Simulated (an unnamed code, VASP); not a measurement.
# SnO2: VASP beside the unnamed code, part 2 of 2

Aim: how closely do two programs agree when they are given the same cell, functional and k mesh? The cell is taken from a series of runs on this material, whose earlier steps may have relaxed, scaled, displaced or heated it; both programs get it as it stands.

VASP 6.6.1 and the unnamed code.

So far. Step 5 (VASP: single point, LDA, pair 2): The run ends at a pressure of 0.77 GPa, with forces up to 0.018 eV/Å.

## 8. VASP: single point, LDA, pair 3

Level of this step: LDA; plane waves and PAW (Sn_d, O) (VASP).

A single point takes one fixed geometry, so differences don't come from the geometry; what else differs is listed under the comparison. The cell compared in this pair holds 80.34 Å³, against 71.18 Å³ for the pair before.

Input file INCAR:

```
SYSTEM = SnO2
PREC = Accurate
ENCUT = 520
EDIFF = 1E-06
NELM = 120
ISMEAR = 0
SIGMA = 0.01
LREAL = .FALSE.
ALGO = Normal
GGA = PW92
NBANDS = 32
LORBIT = 11
LWAVE = .FALSE.
LCHARG = .FALSE.
ISIF = 2
LASPH = .TRUE.
GGA_COMPAT = .FALSE.
EFERMI = MIDGAP
KPAR = 2
```

Input file POSCAR:

```
SnO2
1.0
   -1.9862652599      1.9862652599      5.0907216060
    1.9862652599     -1.9862652599      5.0907216060
    1.9862652599      1.9862652599     -5.0907216060
Sn O
2 4
Direct
    0.7500000000      0.2500000000      0.5000000000
    0.0000000000      0.0000000000      0.0000000000
    0.7970092134      0.7970092134      0.0000000000
    0.9529907866      0.4529907866      0.5000000000
    0.2029907866      0.2029907866      0.0000000000
    0.5470092134      0.0470092134      0.5000000000
```

Input file KPOINTS:

```
Automatic mesh
0
Gamma
8 8 8
0 0 0
```

The projector-augmented-wave data sets are Sn_d and O (LDA family, release 64).

Run with:

```console
$ mpirun -np 2 vasp_std
```

Numbers of over 12 decimals in the logs are rounded to 6 here.

What it wrote:

```text
[... set-up lines as in an earlier step ...]
 entering main loop
       N       E                     dE             d eps       ncg     rms          rms(c)
DAV:   1     0.640242452830E+03    0.64024E+03   -0.26079E+04  4064   0.246E+03
DAV:   2     0.517152133099E+02   -0.58853E+03   -0.56311E+03  4200   0.665E+02
DAV:   3    -0.432131135127E+02   -0.94928E+02   -0.93827E+02  4312   0.223E+02
DAV:   4    -0.480411415483E+02   -0.48280E+01   -0.48067E+01  4552   0.566E+01
[...]
DAV:  12    -0.417693729383E+02   -0.69253E-05   -0.52958E-05  5456   0.713E-02    0.183E-02
DAV:  13    -0.417693667755E+02    0.61627E-05   -0.32353E-05  5048   0.728E-02    0.273E-03
DAV:  14    -0.417693669870E+02   -0.21150E-06   -0.41192E-06  4152   0.213E-02
   1 F= -.41769367E+02 E0= -.41769367E+02  d E =0.000000E+00
```

From OUTCAR (step 8):

```text
  Total        0.2883624      0.2883624      0.4557702      0.0000000      0.0000000      0.0000000
  in kB        5.7508938      5.7508938      9.0895569      0.0000000      0.0000000      0.0000000
  external PRESSURE =       6.8637815 kB  Pullay stress =       0.0000000 kB

 POSITION                                       TOTAL-FORCE (eV/Angst)
 -----------------------------------------------------------------------------------
     -0.00000      1.98627      2.54536        -0.000000     -0.000000      0.000000
      0.00000      0.00000      0.00000        -0.000000     -0.000000     -0.000000
      0.00000      0.00000      8.11470         0.000000     -0.000000     -0.031639
     -0.00000      1.98627      4.61210        -0.000000      0.000000      0.031639
      0.00000      0.00000      2.06674         0.000000     -0.000000      0.031639
      0.00000      1.98627      0.47862        -0.000000      0.000000     -0.031639
 -----------------------------------------------------------------------------------
    total drift:                               -0.000000      0.000000      0.000000

  FREE ENERGIE OF THE ION-ELECTRON SYSTEM (eV)
  ---------------------------------------------------
  free  energy   TOTEN  =       -41.7693669870 eV

  energy  without entropy=      -41.7693669870  energy(sigma->0) =      -41.76936699

[... 3 further parts left out ...]
[key lines of the parts left out:]
E-fermi :   4.8275
```

The run ends at a pressure of 0.69 GPa, with forces up to 0.032 eV/Å.

## 9. The unnamed code: single point, LDA, pair 3

The same cell, functional (in two slightly different forms) and mesh now go to the unnamed code, which takes its cutoff from its data sets.

The cell is taken from a series of runs on this material, whose earlier steps may have relaxed, scaled, displaced or heated it; both programs get it as it stands.

Input file input.yaml:

```yaml
crystal:
  lattice:
    - [-1.9862652599, 1.9862652599, 5.090721606]
    - [1.9862652599, -1.9862652599, 5.090721606]
    - [1.9862652599, 1.9862652599, -5.090721606]
  atoms:
    - { symbol: Sn, position: [0.75, 0.25, 0.5] }
    - { symbol: Sn, position: [0.0, 0.0, 0.0] }
    - { symbol: O, position: [0.7970092134, 0.7970092134, 0.0] }
    - { symbol: O, position: [0.9529907866, 0.4529907866, 0.5] }
    - { symbol: O, position: [0.2029907866, 0.2029907866, 0.0] }
    - { symbol: O, position: [0.5470092134, 0.0470092134, 0.5] }
kpoints:
  mp_grid: { grid: [8, 8, 8] }
hamiltonian:
  xc: lda
  pseudopotentials: { kind: paw, source: dft }
scf:
  occupations: { method: fixed }
  n_extra_bands: 6
  lower_state_search: "off"
  convergence: { dr2_threshold: 1.0e-09 }
output:
  eigenvalues: true
```

Run with:

```console
$ dft run input.yaml --threads 8 --pin off --max-ram 18432MiB --backend cpu --events-out ev --progress --plain --runs-dir out
```

What it wrote:

```text
basis.fft_grid_basis auto: the FFT boxes are laid along the combinations [[1, 0, 1], [0, 1, 1], [0, 0, 1]] of the cell's own vectors, 3.973, 3.973 and 5.814 Å long. The dense box has 45×45×72 points. Along the cell's own vectors, as sized, it would have 72×72×72, 2.56 times as many. Of the 16 symmetry operations that the crystal satisfies within crystal.symmetry.tolerance (time reversal apart; of a slab, those that k [...]
[...]
--- Band table (eV; the first three rows and the last of 59) ---
  k-point 0: bands = [... 30 lower, 7.6369, 7.6369, 7.9215, 7.9215, 10.0500, 13.9687, 17.4261, 18.0154, ... 2 higher]
  k-point 1: bands = [... 30 lower, 7.1714, 7.6801, 7.6848, 8.0075, 11.0105, 14.0772, 17.7342, 18.0133, ... 2 higher]
  k-point 2: bands = [... 30 lower, 7.1114, 7.4953, 7.7821, 8.1801, 12.7064, 14.4945, 17.4533, 17.5747, ... 2 higher]
  k-point 58: bands = [... 30 lower, 7.2698, 7.2698, 8.0294, 8.0294, 12.6872, 12.6872, 15.7714, 15.7714, ... 2 higher]
[key lines of the parts left out:]
SCF converged after 9 iterations
Free energy (F): -21381.789106 eV
Fermi energy:    8.317499 eV
```

The job ended after 3.3 s (8 threads of Arm Neoverse V2, shared host; peak memory 1 GiB).

## 10. Comparison

What differs besides the data sets and the points named for the pairs above, as far as they apply: the data sets hold 68 valence electrons in the unnamed code (on PAW files that the input asks for by source) and 52 in VASP. Total energies have different zeros and are not compared.

Compared:

```csv
quantity,unnamed code,VASP,difference
gap on the k mesh (eV),1.733,1.760,-0.028
```

A gap on the mesh is an upper bound, since the band edges may lie between its points.

## 11. What came out

```
difference in gap on the k mesh (single point, LDA, pair 1) : -0.0049 eV
difference in gap on the k mesh (single point, LDA, pair 2) : -0.032 eV
difference in gap on the k mesh (single point, LDA, pair 3) : -0.028 eV
```

What this shows: The difference in gap on the k mesh is -0.032 eV (single point, LDA, pair 2), within the 0.08 eV picked in this series as the mark of a large difference. The data sets hold unlike numbers of valence electrons (34 in the unnamed code and 26 in VASP and 68 in the unnamed code and 52 in VASP), so part of the differences may come from the potentials. Such differences can come from data sets, numerical settings and the points named under the comparisons, not from the functional's error against experiment.

[Lines on the potential files, build, host, timing and source positions are cut from VASP's logs without a mark.]

[Logs are printed without paths, hosts, clocks, repeated set-up lines and the standing remarks that a program may print on its own settings, such as how far it seeks lower states.]

[Hosts, paths, dates, database ids (printed as entryN), source tags and the programs' standing remarks are cut or masked in the printed files.]

[VASP runs that did not converge can be left out without a line of their own.]
